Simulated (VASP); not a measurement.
# Cu3Pt (Pm-3m) in VASP: a series of runs

Runs on Cu3Pt. Level: r2SCAN. Tasks: single point, relaxation of cell and atoms.

All numbers are computed with VASP 6.6.1; they aren't measurements. Logs are shortened: lines on timing, memory, paths and dates and some standing lists are left out, and cuts for length are marked.

## 1. The cell of the first run

The structure is cubic, space group Pm-3m (No. 221). The conventional cell has a = 3.682 Å, b = 3.682 Å, c = 3.682 Å, α = 90.00°, β = 90.00°, γ = 90.00°. Within 3.4 Å of Cu (site symmetry 4/mmm) lie 8 Cu at 2.60 Å and 4 Pt at 2.60 Å. Pt (site symmetry m-3m) has 12 Cu at 2.60 Å within 3.4 Å.

## 2. Single point, r2SCAN

POSCAR reads:

```
Cu3Pt
1.0
    3.6820534215      0.0000000000      0.0000000000
    0.0000000000      3.6820534215      0.0000000000
    0.0000000000      0.0000000000      3.6820534215
Cu Pt
3 1
Direct
    0.0000000000      0.5000000000      0.5000000000
    0.5000000000      0.0000000000      0.5000000000
    0.5000000000      0.5000000000      0.0000000000
    0.0000000000      0.0000000000      0.0000000000
```

INCAR.step1 reads:

```
SYSTEM = Cu3Pt
  ALGO = Normal
  EDIFF = 1E-4
  ENCUT = 520
  GGA = PE
  ISMEAR = 0
  LASPH = .TRUE.
  LCHARG = .FALSE.
  LREAL = .FALSE.
  LWAVE = .TRUE.
  NBANDS = 30
  NELM = 80
  PREC = Accurate
  SIGMA = 0.1
```

INCAR.step2 reads:

```
SYSTEM = Cu3Pt
  ALGO = Normal
  EDIFF = 1E-6
  ENCUT = 520
  ISIF = 2
  ISMEAR = 0
  ISTART = 1
  LASPH = .TRUE.
  LCHARG = .FALSE.
  LMIXTAU = .TRUE.
  LREAL = .FALSE.
  LWAVE = .FALSE.
  METAGGA = R2SCAN
  NBANDS = 30
  NELM = 80
  PREC = Accurate
  SIGMA = 0.1
```

KPOINTS reads:

```
k-points
0
G
  6 6 6
  0 0 0
```

Potentials or basis: VASP PAW PBE potentials, release 64 (Cu, Pt).

The run is started by

```bash
$ cat potpaw_PBE.64/Cu/POTCAR potpaw_PBE.64/Pt/POTCAR > POTCAR
$ cp INCAR.step1 INCAR
$ mpirun -np 1 vasp_std > vasp.out
$ cp INCAR.step2 INCAR
$ mpirun -np 1 vasp_std > vasp.out
```

OUTCAR:

```text
SYSTEM = Cu3Pt
   EDIFF = 1E-6
   ENCUT = 520
   ISIF = 2
   ISMEAR = 0
   ISTART = 1
   LASPH = .TRUE.
   LREAL = .FALSE.
   METAGGA = R2SCAN
   NELM = 80
   PREC = Accurate

 ion  position               nearest neighbor table
   1  0.000  0.500  0.500-   2 2.60   3 2.60   4 2.60   3 2.60   4 2.60   2 2.60   4 2.60   4 2.60
                             2 2.60   3 2.60   3 2.60   2 2.60
   2  0.500  0.000  0.500-   1 2.60   3 2.60   4 2.60   3 2.60   4 2.60   1 2.60   3 2.60   3 2.60
                             1 2.60   4 2.60   4 2.60   1 2.60
   3  0.500  0.500  0.000-   1 2.60   2 2.60   4 2.60   1 2.60   2 2.60   2 2.60   4 2.60   2 2.60
                             1 2.60   4 2.60   1 2.60   4 2.60
   4  0.000  0.000  0.000-   1 2.60   2 2.60   3 2.60   1 2.60   2 2.60   1 2.60   3 2.60   1 2.60
                             2 2.60   3 2.60   2 2.60   3 2.60

  LATTYP: Found a simple cubic cell.
 ALAT       =     3.6820534215

  Lattice vectors:

 A1 = (   3.6820534215,   0.0000000000,   0.0000000000)
 A2 = (   0.0000000000,   3.6820534215,   0.0000000000)
 A3 = (   0.0000000000,   0.0000000000,   3.6820534215)

Analysis of symmetry for initial positions (statically):
=====================================================================
 Subroutine PRICEL returns:
 Original cell was already a primitive cell.

 Routine SETGRP: Setting up the symmetry group for a
 simple cubic supercell.

 Subroutine GETGRP returns: Found 48 space group operations
 (whereof 48 operations were pure point group operations)
 out of a pool of 48 trial point group operations.

The static configuration has the point symmetry O_h .

Analysis of symmetry for dynamics (positions and initial velocities):
=====================================================================
 Subroutine PRICEL returns:
 Original cell was already a primitive cell.

 Routine SETGRP: Setting up the symmetry group for a
 simple cubic supercell.

 Subroutine GETGRP returns: Found 48 space group operations
 (whereof 48 operations were pure point group operations)
 out of a pool of 48 trial point group operations.

The dynamic configuration has the point symmetry O_h .

 Subroutine INISYM returns: Found 48 space group operations
 (whereof 48 operations are pure point group operations),
 and found     1 'primitive' translations

[... 92 lines left out ...]
   NELM   =     80;   NELMIN=  2; NELMDL=  0     # of ELM steps
   EDIFF  = 0.1E-05   stopping-criterion for ELM
   LREAL  =      F    real-space projection
   EDIFFG = 0.1E-04   stopping-criterion for IOM
   NSW    =      0    number of steps for IOM
   IBRION =     -1    ionic relax: 0-MD 1-quasi-New 2-CG
   NFREE  =      0    steps in history (QN), initial steepest desc. (CG)
   ISIF   =      2    stress and relaxation
   ISYM   =      2    0-nonsym 1-usesym 2-fastsym
   POTIM  = 0.5000    time-step for ionic-motion
   TEBEG  =    0.0;   TEEND  =   0.0 temperature during run
   PSTRESS=    0.0 pullay stress
   NELECT =      43.0000    total number of electrons
   NUPDOWN=      -1.0000    fix difference up-down
   EMIN   =  10.00;   EMAX   =-10.00  energy-range for DOS
   EFERMI =   0.00;   METHOD = LEGACY
   ISMEAR =     0;   SIGMA  =   0.10  broadening in eV -4-tet -1-fermi 0-gaus
   EFERMI_NEDOS =   21; number of points for ismear=-14 and -15
   IALGO  =     38    algorithm
   IMIX   =      4    mixing-type and parameters
     AMIX     =   0.40;   BMIX     =  1.00
     AMIX_MAG =   1.60;   BMIX_MAG =  1.00
  volume/ion in A,a.u.               =      12.48        84.22
  Fermi-wavevector in a.u.,A,eV,Ry     =   1.557666  2.943561 33.012117  2.426322
  Thomas-Fermi vector in A             =   2.661283
   LORBIT       =      0    0 simple, 1 ext, 2 COOP (PROOUT), +10 PAW based schemes
   METAGGA = R2SCAN    functional components
   LHFCALC =     F    Hartree Fock is set to
   AEXX    =    0.0000 exact exchange contribution
   IVDW    =     0    specifies the selected vdW correction
   LEPSILON=     F    determine dielectric tensor
   LRPA    =     F    only Hartree local field effects (RPA)
 non-spin polarized calculation
 Gauss-broadening in eV      SIGMA  =   0.10
  energy-cutoff  :      520.00
  volume of cell :       49.92
 maximum number of plane-waves:      1376
 NGX is ok and might be reduce to    28
   NGX = 13   NGY = 13   NGZ = 13

 number of electron      43.0000101 magnetization

 Free energy of the ion-electron system (eV)
  ---------------------------------------------------
  ext. energy  EPLUGINS =         0.00000000
  ---------------------------------------------------
  free energy    TOTEN  =       -84.64058211 eV

  energy without entropy =      -84.63153502  energy(sigma->0) =      -84.63605857

 E-fermi :   8.2084     XC(G=0): -14.0453

 val. band max:        8.1685132160   @ k =   0.0000   0.0000   0.0000
 cond. band min:       8.2180106336   @ k =   0.5000   0.5000   0.1667
 fundamental gap:      0.0494974175
 Fermi energy:         8.2083986482

 k-point     1 :       0.0000    0.0000    0.0000
  band No.  band energies     occupation
      1      -1.3468      2.00000
      2       2.5321      2.00000
      3       2.5321      2.00000
      4       3.4360      2.00000
      5       3.4360      2.00000
      6       3.4360      2.00000
[... 649 lines left out ...]
     29      28.1247      0.00000
     30      28.1247      0.00000

------------------------ aborting loop because EDIFF is reached ----------------------------------------

  FORCE on cell =-STRESS in cart. coord.  units (eV):
  Direction    XX          YY          ZZ          XY          YZ          ZX
  --------------------------------------------------------------------------------------
  -------------------------------------------------------------------------------------
  Total        0.2553331      0.2553331      0.2553331      0.0000000     -0.0000000     -0.0000000
  in kB        8.1949706      8.1949706      8.1949706      0.0000000     -0.0000000     -0.0000000
  external PRESSURE =       8.1949706 kB  Pullay stress =       0.0000000 kB

 VOLUME and BASIS-vectors are now :
 -----------------------------------------------------------------------------
  energy-cutoff  :      520.00
  volume of cell :       49.92
      direct lattice vectors                 reciprocal lattice vectors
     3.682053422  0.000000000  0.000000000     0.271587586  0.000000000  0.000000000
     0.000000000  3.682053422  0.000000000     0.000000000  0.271587586  0.000000000
     0.000000000  0.000000000  3.682053422     0.000000000  0.000000000  0.271587586

 POSITION                                       TOTAL-FORCE (eV/Angst)
 -----------------------------------------------------------------------------------
      0.00000      1.84103      1.84103         0.000000      0.000000      0.000000
      1.84103      0.00000      1.84103         0.000000      0.000000      0.000000
      1.84103      1.84103      0.00000         0.000000      0.000000      0.000000
      0.00000      0.00000      0.00000         0.000000      0.000000      0.000000
 -----------------------------------------------------------------------------------
    total drift:                                0.000000      0.000000      0.000000

  FREE ENERGIE OF THE ION-ELECTRON SYSTEM (eV)
  ---------------------------------------------------
  free  energy   TOTEN  =       -84.6405821133 eV

  energy  without entropy=      -84.6315350169  energy(sigma->0) =      -84.63605857
```

Run time: 57 s. Hardware: 1 thread of Intel Xeon 6975P-C (Granite Rapids), shared host; peak memory 0.18 GiB.

What came out:

| Item | Value |
| --- | --- |
| Free energy | -84.6406 eV |
| Pressure | 0.8 GPa |

Levels at points of the mesh, in eV from the Fermi level:
```csv
k point,band 17,band 18,band 19,band 20,band 21,band 22,band 23,band 24,band 25,band 26
"(0.00, 0.00, 0.00)",-0.68,-0.68,-0.04,-0.04,-0.04,2.12,2.12,2.12,7.67,9.70
"(0.50, 0.00, 0.00)",-1.83,-1.66,-1.50,-1.23,-1.12,-0.09,7.15,7.15,8.16,8.16
"(0.50, 0.50, 0.00)",-1.90,-1.86,-1.53,-1.53,0.03,0.03,0.96,2.00,9.71,11.03
"(0.50, 0.50, 0.50)",-0.77,-0.77,-0.73,-0.47,-0.47,-0.28,-0.28,-0.28,4.09,6.03
```

Caveat: the PAW data sets were made with another functional, which shifts forces and pressure a little; spin-orbit coupling is left out, which moves the levels of the heavy elements.

## 3. Single point, r2SCAN

POSCAR reads:

```
Cu3Pt
1.0
    3.6834260767      0.0000000000      0.0000000000
    0.0000000000      3.6834260767      0.0000000000
    0.0000000000      0.0000000000      3.6834260767
Cu Pt
3 1
Direct
    0.0000000000      0.5000000000      0.5000000000
    0.5000000000      0.0000000000      0.5000000000
    0.5000000000      0.5000000000      0.0000000000
    0.0000000000      0.0000000000      0.0000000000
```

INCAR.step1 reads:

```
ALGO = Normal
EDIFF = 1E-4
ENCUT = 520
GGA = PE
ISMEAR = 0
LASPH = True
LCHARG = False
LREAL = False
LWAVE = True
NBANDS = 30
NELM = 100
PREC = Accurate
SIGMA = 0.1
```

INCAR.step2 reads:

```
ALGO = Normal
EDIFF = 1E-6
ENCUT = 520
ISIF = 2
ISMEAR = 0
ISTART = 1
LASPH = True
LCHARG = False
LMIXTAU = True
LREAL = False
LWAVE = False
METAGGA = R2SCAN
NBANDS = 30
NELM = 100
PREC = Accurate
SIGMA = 0.1
```

KPOINTS reads:

```
k-points
0
Gamma
  12 12 12
```

Potentials or basis: VASP PAW PBE potentials, release 64 (Cu, Pt).

The run is started by

```bash
$ cat potpaw_PBE.64/Cu/POTCAR potpaw_PBE.64/Pt/POTCAR > POTCAR
$ cp INCAR.step1 INCAR
$ mpirun -np 1 vasp_std > vasp.out
$ cp INCAR.step2 INCAR
$ mpirun -np 1 vasp_std > vasp.out
```

Run time: 2.8 min. Hardware: 1 thread of Intel Xeon 6975P-C (Granite Rapids), shared host; peak memory 0.24 GiB.

It converged, with:

```yaml
Free_energy: -84.6315 eV
Pressure: 0.9 GPa
```

Levels at points of the mesh, in eV from the Fermi level:
```csv
k point,band 18,band 19,band 20,band 21,band 22,band 23,band 24,band 25,band 26,band 27
"(0.00, 0.00, 0.00)",-0.72,-0.09,-0.09,-0.09,2.06,2.06,2.06,7.61,9.63,9.63
"(0.50, 0.00, 0.00)",-1.71,-1.55,-1.27,-1.16,-0.14,7.09,7.09,8.10,8.10,8.44
"(0.50, 0.50, 0.00)",-1.91,-1.58,-1.58,-0.02,-0.02,0.91,1.95,9.65,10.96,10.96
"(0.50, 0.50, 0.50)",-0.82,-0.78,-0.52,-0.52,-0.33,-0.33,-0.33,4.03,5.97,5.97
```

Caveat: the PAW data sets were made with another functional, which shifts forces and pressure a little; spin-orbit coupling is left out, which moves the levels of the heavy elements.

## 4. Relaxation of cell and atoms, r2SCAN

This run uses another cell than the first one, of 12.77 Å³/atom, 1.023 times its volume.

POSCAR reads:

```
Cu3Pt
1.0
    3.7100000000      0.0000000000      0.0000000000
    0.0000000000      3.7100000000      0.0000000000
    0.0000000000      0.0000000000      3.7100000000
Cu Pt
3 1
Direct
    0.0000000000      0.5000000000      0.5000000000
    0.5000000000      0.0000000000      0.5000000000
    0.5000000000      0.5000000000      0.0000000000
    0.0000000000      0.0000000000      0.0000000000
```

INCAR.step1 reads:

```
PREC = Accurate
ENCUT = 600
ISMEAR = 0
SIGMA = 0.1
LREAL = False
LASPH = True
NELM = 100
GGA = PE
ALGO = Normal
EDIFF = 1E-4
LWAVE = True
LCHARG = False
```

INCAR.step2 reads:

```
PREC = Accurate
ENCUT = 600
EDIFF = 1E-6
ISMEAR = 0
SIGMA = 0.1
LREAL = False
LASPH = True
NELM = 100
ALGO = Normal
ISIF = 3
LWAVE = False
LCHARG = False
METAGGA = R2SCAN
LMIXTAU = True
IBRION = 2
NSW = 90
EDIFFG = -0.04
ISTART = 1
```

KPOINTS reads:

```
regular mesh
0
Gamma
  6 6 6
```

Potentials or basis: VASP PAW PBE potentials, release 64 (Cu, Pt).

The run is started by

```bash
$ cat potpaw_PBE.64/Cu/POTCAR potpaw_PBE.64/Pt/POTCAR > POTCAR
$ cp INCAR.step1 INCAR
$ mpirun -np 1 vasp_std > vasp.out
$ cp INCAR.step2 INCAR
$ mpirun -np 1 vasp_std > vasp.out
```

OUTCAR:

```text
PREC = Accurate
   ENCUT = 600
   EDIFF = 1E-6
   ISMEAR = 0
   LREAL = False
   LASPH = True
   NELM = 100
   ISIF = 3
   METAGGA = R2SCAN
   IBRION = 2
   NSW = 90
   EDIFFG = -0.04
   ISTART = 1

 ion  position               nearest neighbor table
   1  0.000  0.500  0.500-   2 2.62   3 2.62   4 2.62   3 2.62   4 2.62   2 2.62   4 2.62   4 2.62
                             2 2.62   3 2.62   3 2.62   2 2.62
   2  0.500  0.000  0.500-   1 2.62   3 2.62   4 2.62   3 2.62   4 2.62   1 2.62   3 2.62   3 2.62
                             1 2.62   4 2.62   4 2.62   1 2.62
   3  0.500  0.500  0.000-   1 2.62   2 2.62   4 2.62   1 2.62   2 2.62   2 2.62   4 2.62   2 2.62
                             1 2.62   4 2.62   1 2.62   4 2.62
   4  0.000  0.000  0.000-   1 2.62   2 2.62   3 2.62   1 2.62   2 2.62   1 2.62   3 2.62   1 2.62
                             2 2.62   3 2.62   2 2.62   3 2.62

  LATTYP: Found a simple cubic cell.
 ALAT       =     3.7100000000
[... 189 lines left out ...]
  -------------------------------------------------------------------------------------
  Total       -1.0737358     -1.0737358     -1.0737358      0.0000000      0.0000000     -0.0000000
  in kB      -33.6888578    -33.6888578    -33.6888578      0.0000000      0.0000000     -0.0000000
  external PRESSURE =     -33.6888578 kB  Pullay stress =       0.0000000 kB
[... 63 lines left out ...]
--------------------------------------- Ionic step        3  -------------------------------------------

 number of electron      43.0000029 magnetization

 Free energy of the ion-electron system (eV)
  ---------------------------------------------------
  ext. energy  EPLUGINS =         0.00000000
  ---------------------------------------------------
  free energy    TOTEN  =       -84.64227248 eV

  energy without entropy =      -84.63316709  energy(sigma->0) =      -84.63771978

 E-fermi :   8.1468     XC(G=0): -14.0142

 val. band max:        8.1045433429   @ k =   0.0000   0.0000   0.0000
 cond. band min:       8.1566551308   @ k =   0.5000   0.5000   0.1667
 fundamental gap:      0.0521117879
 Fermi energy:         8.1467804345

 k-point     1 :       0.0000    0.0000    0.0000
  band No.  band energies     occupation
      1      -1.3697      2.00000
      2       2.5062      2.00000
      3       2.5062      2.00000
      4       3.4040      2.00000
      5       3.4040      2.00000
      6       3.4040      2.00000
[... 580 lines left out ...]
  FREE ENERGIE OF THE ION-ELECTRON SYSTEM (eV)
  ---------------------------------------------------
  free  energy   TOTEN  =       -84.6422724782 eV

  energy  without entropy=      -84.6331670896  energy(sigma->0) =      -84.63771978

 reached required accuracy - stopping structural energy minimisation
```

OSZICAR.step1:

```text
N       E                     dE             d eps       ncg     rms          rms(c)
DAV:   1     0.359049236568E+03    0.35905E+03   -0.21990E+04  1032   0.307E+03
DAV:   2     0.179544045631E+02   -0.34109E+03   -0.33421E+03  1003   0.471E+02
DAV:   3    -0.195402506775E+02   -0.37495E+02   -0.35508E+02  1334   0.192E+02
DAV:   4    -0.209417549926E+02   -0.14015E+01   -0.13831E+01  1418   0.401E+01
DAV:   5    -0.209599122811E+02   -0.18157E-01   -0.18150E-01  1521   0.378E+00    0.177E+01
DAV:   6    -0.207556110849E+02    0.20430E+00   -0.45885E+01  1238   0.180E+02    0.115E+01
DAV:   7    -0.178894476659E+02    0.28662E+01   -0.17251E+01  1330   0.105E+02    0.356E+00
DAV:   8    -0.178697739823E+02    0.19674E-01   -0.74517E-01  1334   0.875E+00    0.190E+00
DAV:   9    -0.178482114935E+02    0.21562E-01   -0.70483E-02  1622   0.392E+00    0.408E-01
DAV:  10    -0.178464056143E+02    0.18059E-02   -0.15875E-02  1497   0.163E+00    0.248E-01
DAV:  11    -0.178458615943E+02    0.54402E-03   -0.31093E-03  1337   0.160E+00    0.931E-02
DAV:  12    -0.178458168597E+02    0.44735E-04   -0.77968E-04  1231   0.284E-01
   1 F= -.17845817E+02 E0= -.17841052E+02  d E =-.952888E-02
```

It took 2.9 min on 1 thread of Intel Xeon 6975P-C (Granite Rapids), shared host; peak memory 0.19 GiB.

What came out:

* Free energy: -84.6423 eV
* Relaxed volume: 12.53 Å³/atom
* Relaxed cell: a = 3.687 Å, b = 3.687 Å, c = 3.687 Å, α = 90.00°, β = 90.00°, γ = 90.00°
* Space group after relaxing (to 0.05 Å): Pm-3m (No. 221)
* Energy gained by relaxing: 2.5 meV/atom
* Ionic steps: 3
* Pressure after relaxing: -0.2 GPa

Step by step:
```csv
step,energy change (eV),largest force (eV/Å),pressure (GPa),volume (Å³)
1,0.0000,0.0000,-3.37,51.06
2,0.0028,0.0000,3.96,49.11
3,-0.0100,0.0000,-0.15,50.14
```

Final structure:
```xyz
4
Lattice="3.6874 0.0000 0.0000 0.0000 3.6874 0.0000 0.0000 0.0000 3.6874" Properties=species:S:1:pos:R:3 pbc="T T T"
Cu    0.0000    1.8437    1.8437
Cu    1.8437    0.0000    1.8437
Cu    1.8437    1.8437    0.0000
Pt    0.0000    0.0000    0.0000
```

Caveat: the PAW data sets were made with another functional, which shifts forces and pressure a little; spin-orbit coupling is left out, which moves the levels of the heavy elements.

## 5. Overview

| task | cell | k mesh | cutoff (eV) | gap on the mesh (eV) | pressure (GPa) |
| --- | --- | --- | --- | --- | --- |
| single point | a = 3.682 Å, 4 atoms | 6 × 6 × 6 | 520 | none | 0.8 |
| single point | a = 3.683 Å, 4 atoms | 12 × 12 × 12 | 520 | none | 0.9 |
| relaxation of cell and atoms | relaxed from a = 3.710 Å, 4 atoms | 6 × 6 × 6 | 600 | none | -0.2 |

Alike in all rows: level r2SCAN; potentials or basis VASP PAW PBE potentials, release 64 (Cu, Pt); no spin polarisation; smearing gaussian 0.1 eV.

Caveats: the PAW data sets were made with another functional, which shifts forces and pressure a little; spin-orbit coupling is left out, which moves the levels of the heavy elements.

Total energies depend on the potentials used, so only differences within one code and one set of settings carry meaning.
